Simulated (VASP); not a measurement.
# MnPt3 (Pm-3m) in VASP: a series of runs

The runs below take MnPt3 through single point, with PBEsol.

All numbers are computed with VASP 6.6.1; they aren't measurements. Logs are shortened: lines on timing, memory, paths and dates and some standing lists are left out, and cuts for length are marked.

## (1) The cell of the first run

It takes space group Pm-3m (No. 221, cubic). The conventional cell has a = 3.897 Å, b = 3.897 Å, c = 3.897 Å, α = 90.00°, β = 90.00°, γ = 90.00°. Mn (site symmetry m-3m) has 12 Pt at 2.76 Å within 3.6 Å. Within 3.6 Å of Pt (site symmetry 4/mmm) lie 4 Mn at 2.76 Å and 8 Pt at 2.76 Å.

## (2) Single point, PBEsol, collinear spin, ferromagnetic start

Input file INCAR:

```
SYSTEM = MnPt3
PREC = Accurate
ENCUT = 520
EDIFF = 1E-6
ISMEAR = -1
SIGMA = 0.1
LREAL = .FALSE.
LASPH = .TRUE.
NELM = 150
ALGO = Normal
ISIF = 2
LWAVE = .FALSE.
LCHARG = .FALSE.
ISPIN = 2
MAGMOM = 5.77 0 0 0
LORBIT = 11
NUPDOWN = 5.77
LMAXMIX = 4
GGA = PS
NBANDS = 34
```

Input file KPOINTS:

```
Automatic mesh
0
G
  8 8 8
  0 0 0
```

Input file POSCAR:

```
MnPt3
1.0
    3.8970000000      0.0000000000      0.0000000000
    0.0000000000      3.8970000000      0.0000000000
    0.0000000000      0.0000000000      3.8970000000
Mn Pt
1 3
Direct
    0.0000000000      0.0000000000      0.0000000000
    0.0000000000      0.5000000000      0.5000000000
    0.5000000000      0.0000000000      0.5000000000
    0.5000000000      0.5000000000      0.0000000000
```

Potentials or basis: VASP PAW PBE potentials, release 64 (Mn_pv, Pt).

Command:

```sh
cat potpaw_PBE.64/Mn_pv/POTCAR potpaw_PBE.64/Pt/POTCAR > POTCAR
mpirun -np 1 vasp_std > vasp.out
```

OUTCAR:

```text
SYSTEM = MnPt3
   PREC = Accurate
   ENCUT = 520
   EDIFF = 1E-6
   ISMEAR = -1
   LREAL = .FALSE.
   LASPH = .TRUE.
   NELM = 150
   ISIF = 2
   ISPIN = 2
   LORBIT = 11
   NUPDOWN = 5.77
   GGA = PS

 ion  position               nearest neighbor table
   1  0.000  0.000  0.000-   2 2.76   3 2.76   4 2.76   2 2.76   3 2.76   2 2.76   4 2.76   2 2.76
                             3 2.76   4 2.76   3 2.76   4 2.76
   2  0.000  0.500  0.500-   1 2.76   3 2.76   4 2.76   1 2.76   4 2.76   1 2.76   3 2.76   1 2.76
                             3 2.76   4 2.76   4 2.76   3 2.76
   3  0.500  0.000  0.500-   1 2.76   2 2.76   4 2.76   1 2.76   4 2.76   2 2.76   4 2.76   4 2.76
                             1 2.76   2 2.76   1 2.76   2 2.76
   4  0.500  0.500  0.000-   1 2.76   2 2.76   3 2.76   2 2.76   3 2.76   1 2.76   3 2.76   3 2.76
                             1 2.76   2 2.76   2 2.76   1 2.76

  LATTYP: Found a simple cubic cell.
 ALAT       =     3.8970000000

  Lattice vectors:

 A1 = (   3.8970000000,   0.0000000000,   0.0000000000)
 A2 = (   0.0000000000,   3.8970000000,   0.0000000000)
 A3 = (   0.0000000000,   0.0000000000,   3.8970000000)

Analysis of symmetry for initial positions (statically):
=====================================================================
 Subroutine PRICEL returns:
 Original cell was already a primitive cell.

 Routine SETGRP: Setting up the symmetry group for a
 simple cubic supercell.

 Subroutine GETGRP returns: Found 48 space group operations
 (whereof 48 operations were pure point group operations)
 out of a pool of 48 trial point group operations.

The static configuration has the point symmetry O_h .

Analysis of symmetry for dynamics (positions and initial velocities):
=====================================================================
 Subroutine PRICEL returns:
 Original cell was already a primitive cell.

 Routine SETGRP: Setting up the symmetry group for a
 simple cubic supercell.

 Subroutine GETGRP returns: Found 48 space group operations
 (whereof 48 operations were pure point group operations)
 out of a pool of 48 trial point group operations.

The dynamic configuration has the point symmetry O_h .

Analysis of structural, dynamic, and magnetic symmetry:
=====================================================================
 Subroutine PRICEL returns:
 Original cell was already a primitive cell.

 Routine SETGRP: Setting up the symmetry group for a
 simple cubic supercell.

 Subroutine GETGRP returns: Found 48 space group operations
 (whereof 48 operations were pure point group operations)
 out of a pool of 48 trial point group operations.

The overall configuration has the point symmetry O_h .

 Subroutine INISYM returns: Found 48 space group operations
 (whereof 48 operations are pure point group operations),
 and found     1 'primitive' translations

----------------------------------------------------------------------------------------

                                     Primitive cell

  volume of cell :      59.1822

  direct lattice vectors                    reciprocal lattice vectors
     3.897000000  0.000000000  0.000000000     0.256607647  0.000000000  0.000000000
     0.000000000  3.897000000  0.000000000     0.000000000  0.256607647  0.000000000
     0.000000000  0.000000000  3.897000000     0.000000000  0.000000000  0.256607647

  length of vectors
     3.897000000  3.897000000  3.897000000     0.256607647  0.256607647  0.256607647

  position of ions in fractional coordinates (direct lattice)
     0.000000000  0.000000000  0.000000000
     0.000000000  0.500000000  0.500000000
     0.500000000  0.000000000  0.500000000
     0.500000000  0.500000000  0.000000000

  ion indices of the primitive-cell ions
   primitive index   ion index
                 1           1
                 2           2
                 3           3
                 4           4

----------------------------------------------------------------------------------------

 KPOINTS: Automatic mesh

Automatic generation of k-mesh.
 Grid dimensions read from file:
 generate k-points for:    8    8    8

 Generating k-lattice:

  Cartesian coordinates                     Fractional coordinates (reciprocal lattice)
     0.032075956  0.000000000  0.000000000     0.125000000  0.000000000  0.000000000
     0.000000000  0.032075956  0.000000000     0.000000000  0.125000000  0.000000000
     0.000000000  0.000000000  0.032075956     0.000000000  0.000000000  0.125000000

  Length of vectors
     0.032075956  0.032075956  0.032075956

  Shift w.r.t. Gamma in fractional coordinates (k-lattice)
     0.000000000  0.000000000  0.000000000

 Subroutine IBZKPT returns following result:
 ===========================================

 Found     35 irreducible k-points:

 Following reciprocal coordinates:
            Coordinates               Weight
  0.000000  0.000000  0.000000      1.000000
  0.125000  0.000000  0.000000      6.000000
  0.250000  0.000000  0.000000      6.000000
  0.375000  0.000000  0.000000      6.000000
  0.500000  0.000000  0.000000      3.000000
  0.125000  0.125000  0.000000     12.000000
[... 16 lines left out ...]
  0.375000  0.375000  0.125000     24.000000
  0.500000  0.375000  0.125000     24.000000
 [... further k-points ...]
   k-points           NKPTS =     35   k-points in BZ     NKDIM =     35   number of bands    NBANDS=     34
   number of dos      NEDOS =    301   number of ions     NIONS =      4
   total plane-waves  NPLWV =  27000
   dimension x,y,z NGX =    30 NGY =   30 NGZ =   30
   dimension x,y,z NGXF=    60 NGYF=   60 NGZF=   60
   ions per type =               1   3
   NGX,Y,Z   is equivalent  to a cutoff of  12.80, 12.80, 12.80 a.u.
   NGXF,Y,Z  is equivalent  to a cutoff of  25.60, 25.60, 25.60 a.u.
 SYSTEM =  MnPt3
   PREC   = accura    normal or accurate (medium, high low for compatibility)
   ISTART =      0    job   : 0-new  1-cont  2-samecut
   ICHARG =      2    charge: 1-file 2-atom 10-const
   ISPIN  =      2    spin polarized calculation?
   LNONCOLLINEAR =      F non collinear calculations
   LSORBIT =      F    spin-orbit coupling
   LASPH  =      T    aspherical Exc in radial PAW
   ENCUT  =  520.0 eV  38.22 Ry    6.18 a.u.   7.25  7.25  7.25*2*pi/ulx,y,z
   NELM   =    150;   NELMIN=  2; NELMDL= -5     # of ELM steps
   EDIFF  = 0.1E-05   stopping-criterion for ELM
   LREAL  =      F    real-space projection
   EDIFFG = 0.1E-04   stopping-criterion for IOM
   NSW    =      0    number of steps for IOM
   IBRION =     -1    ionic relax: 0-MD 1-quasi-New 2-CG
   NFREE  =      0    steps in history (QN), initial steepest desc. (CG)
   ISIF   =      2    stress and relaxation
   ISYM   =      2    0-nonsym 1-usesym 2-fastsym
   POTIM  = 0.5000    time-step for ionic-motion
   TEBEG  =    0.0;   TEEND  =   0.0 temperature during run
   PSTRESS=    0.0 pullay stress
   NELECT =      43.0000    total number of electrons
   NUPDOWN=       5.7700    fix difference up-down
   EMIN   =  10.00;   EMAX   =-10.00  energy-range for DOS
   EFERMI =   0.00;   METHOD = LEGACY
   ISMEAR =    -1;   SIGMA  =   0.10  broadening in eV -4-tet -1-fermi 0-gaus
   EFERMI_NEDOS =   21; number of points for ismear=-14 and -15
   IALGO  =     38    algorithm
   IMIX   =      4    mixing-type and parameters
     AMIX     =   0.40;   BMIX     =  1.00
     AMIX_MAG =   1.60;   BMIX_MAG =  1.00
  volume/ion in A,a.u.               =      14.80        99.85
  Fermi-wavevector in a.u.,A,eV,Ry     =   1.471750  2.781203 29.470855  2.166047
  Thomas-Fermi vector in A             =   2.586848
   LORBIT       =     11    0 simple, 1 ext, 2 COOP (PROOUT), +10 PAW based schemes
   GGA     = PS    functional components
   LHFCALC =     F    Hartree Fock is set to
   AEXX    =    0.0000 exact exchange contribution
   IVDW    =     0    specifies the selected vdW correction
   LEPSILON=     F    determine dielectric tensor
   LRPA    =     F    only Hartree local field effects (RPA)
 spin polarized calculation
  energy-cutoff  :      520.00
  volume of cell :       59.18
 maximum number of plane-waves:      1628
 NGX is ok and might be reduce to    30
   NGX = 15   NGY = 15   NGZ = 15

 number of electron      42.9999968 magnetization       5.7699988

 Free energy of the ion-electron system (eV)
  ---------------------------------------------------
  ext. energy  EPLUGINS =         0.00000000
  ---------------------------------------------------
  free energy    TOTEN  =       -31.52934636 eV

  energy without entropy =      -31.44539235  energy(sigma->0) =      -31.48736936

 E-fermi :   9.8047     XC(G=0): -13.3594

 val. band max:       10.7781215560   @ k =   0.2500   0.1250   0.0000
 cond. band min:       9.8765835475   @ k =   0.2500   0.1250   0.0000
 fundamental gap:     -0.9015380085
 Fermi energy:        10.7834179934

 spin component 1

 k-point     1 :       0.0000    0.0000    0.0000
  band No.  band energies     occupation
      1     -39.2655      1.00000
      2     -39.2655      1.00000
      3     -39.2655      1.00000
      4       0.3915      1.00000
      5       3.2250      1.00000
      6       3.8204      1.00000
[... 25 lines left out ...]
     32      21.2565      0.00000
     33      21.2565      0.00000

 k-point     2 :       0.1250    0.0000    0.0000
  band No.  band energies     occupation
      1     -39.2660      1.00000
      2     -39.2656      1.00000
      3     -39.2656      1.00000
      4       0.5941      1.00000
      5       3.3552      1.00000
      6       3.8797      1.00000
[... 25 lines left out ...]
     32      21.3094      0.00000
     33      21.6291      0.00000
[... 754 lines left out ...]
     32      22.2947      0.00000
     33      23.9779      0.00000

 k-point    24 :       0.5000    0.3750    0.1250
  band No.  band energies     occupation
      1     -39.2678      1.00000
      2     -39.2675      1.00000
      3     -39.2665      1.00000
      4       3.7638      1.00000
      5       4.0402      1.00000
      6       4.6129      1.00000
[... 25 lines left out ...]
     32      22.7048      0.00000
     33      23.2983      0.00000

 [... further k-points ...]

 spin component 2

 k-point     1 :       0.0000    0.0000    0.0000
  band No.  band energies     occupation
      1     -35.1484      1.00000
      2     -35.1484      1.00000
      3     -35.1484      1.00000
      4       0.6654      1.00000
      5       3.5350      1.00000
      6       4.3944      1.00000
[... 25 lines left out ...]
     32      21.8527      0.00000
     33      21.8527      0.00000

 k-point     2 :       0.1250    0.0000    0.0000
  band No.  band energies     occupation
      1     -35.1490      1.00000
      2     -35.1485      1.00000
      3     -35.1485      1.00000
      4       0.8678      1.00000
      5       3.6655      1.00000
      6       4.4339      1.00000
[... 25 lines left out ...]
     32      21.8536      0.00000
     33      22.2008      0.00000
[... 754 lines left out ...]
     32      22.9302      0.00000
     33      24.5815      0.00000

 k-point    24 :       0.5000    0.3750    0.1250
  band No.  band energies     occupation
      1     -35.1516      1.00000
      2     -35.1511      1.00000
      3     -35.1497      1.00000
      4       4.0704      1.00000
      5       4.4214      1.00000
      6       5.0440      1.00000
[... 25 lines left out ...]
     32      23.5160      0.00000
     33      23.7431      0.00000

 [... further k-points ...]

 [bands above 33 left out]

------------------------ aborting loop because EDIFF is reached ----------------------------------------

  FORCE on cell =-STRESS in cart. coord.  units (eV):
  Direction    XX          YY          ZZ          XY          YZ          ZX
  --------------------------------------------------------------------------------------
  -------------------------------------------------------------------------------------
  Total       -0.1978904     -0.1978904     -0.1978904      0.0000000      0.0000000     -0.0000000
  in kB       -5.3572782     -5.3572782     -5.3572782      0.0000000      0.0000000     -0.0000000
  external PRESSURE =      -5.3572782 kB  Pullay stress =       0.0000000 kB

 VOLUME and BASIS-vectors are now :
 -----------------------------------------------------------------------------
  energy-cutoff  :      520.00
  volume of cell :       59.18
      direct lattice vectors                 reciprocal lattice vectors
     3.897000000  0.000000000  0.000000000     0.256607647  0.000000000  0.000000000
     0.000000000  3.897000000  0.000000000     0.000000000  0.256607647  0.000000000
     0.000000000  0.000000000  3.897000000     0.000000000  0.000000000  0.256607647

 POSITION                                       TOTAL-FORCE (eV/Angst)
 -----------------------------------------------------------------------------------
      0.00000      0.00000      0.00000         0.000000      0.000000      0.000000
      0.00000      1.94850      1.94850         0.000000      0.000000      0.000000
      1.94850      0.00000      1.94850         0.000000      0.000000      0.000000
      1.94850      1.94850      0.00000         0.000000      0.000000      0.000000
 -----------------------------------------------------------------------------------
    total drift:                                0.000000      0.000000     -0.000000

  FREE ENERGIE OF THE ION-ELECTRON SYSTEM (eV)
  ---------------------------------------------------
  free  energy   TOTEN  =       -31.5293463620 eV

  energy  without entropy=      -31.4453923530  energy(sigma->0) =      -31.48736936

 total charge

# of ion       s       p       d       tot
------------------------------------------
    1        0.290   6.252   4.959  11.501
    2        0.674   0.619   8.048   9.342
    3        0.674   0.619   8.048   9.342
    4        0.674   0.619   8.048   9.342
--------------------------------------------------
tot          2.312   8.110  29.104  39.526

 magnetization (x)

# of ion       s       p       d       tot
------------------------------------------
    1        0.025   0.036   3.830   3.891
    2       -0.010   0.003   0.564   0.557
    3       -0.010   0.003   0.564   0.557
    4       -0.010   0.003   0.564   0.557
--------------------------------------------------
tot         -0.005   0.046   5.521   5.562
```

It took 1.7 min on 1 thread of Intel Xeon Platinum 8488C (Sapphire Rapids), shared host; peak memory 0.25 GiB.

What came out:

```yaml
Free_energy: -31.5293 eV
Pressure: -0.5 GPa
Net_moment: 5.77 μB per cell
Site_moments: Mn +3.89; Pt +0.56 μB
Valence_electrons_inside_the_program's_atomic_spheres: Mn 11.50; Pt 9.34
```

Caveat: the PAW data sets were made with another functional, which shifts forces and pressure a little; spin-orbit coupling is left out, which moves the levels of the heavy elements; the total moment is fixed, so each spin has its own Fermi level.

(Continued in part 2 of 2.)
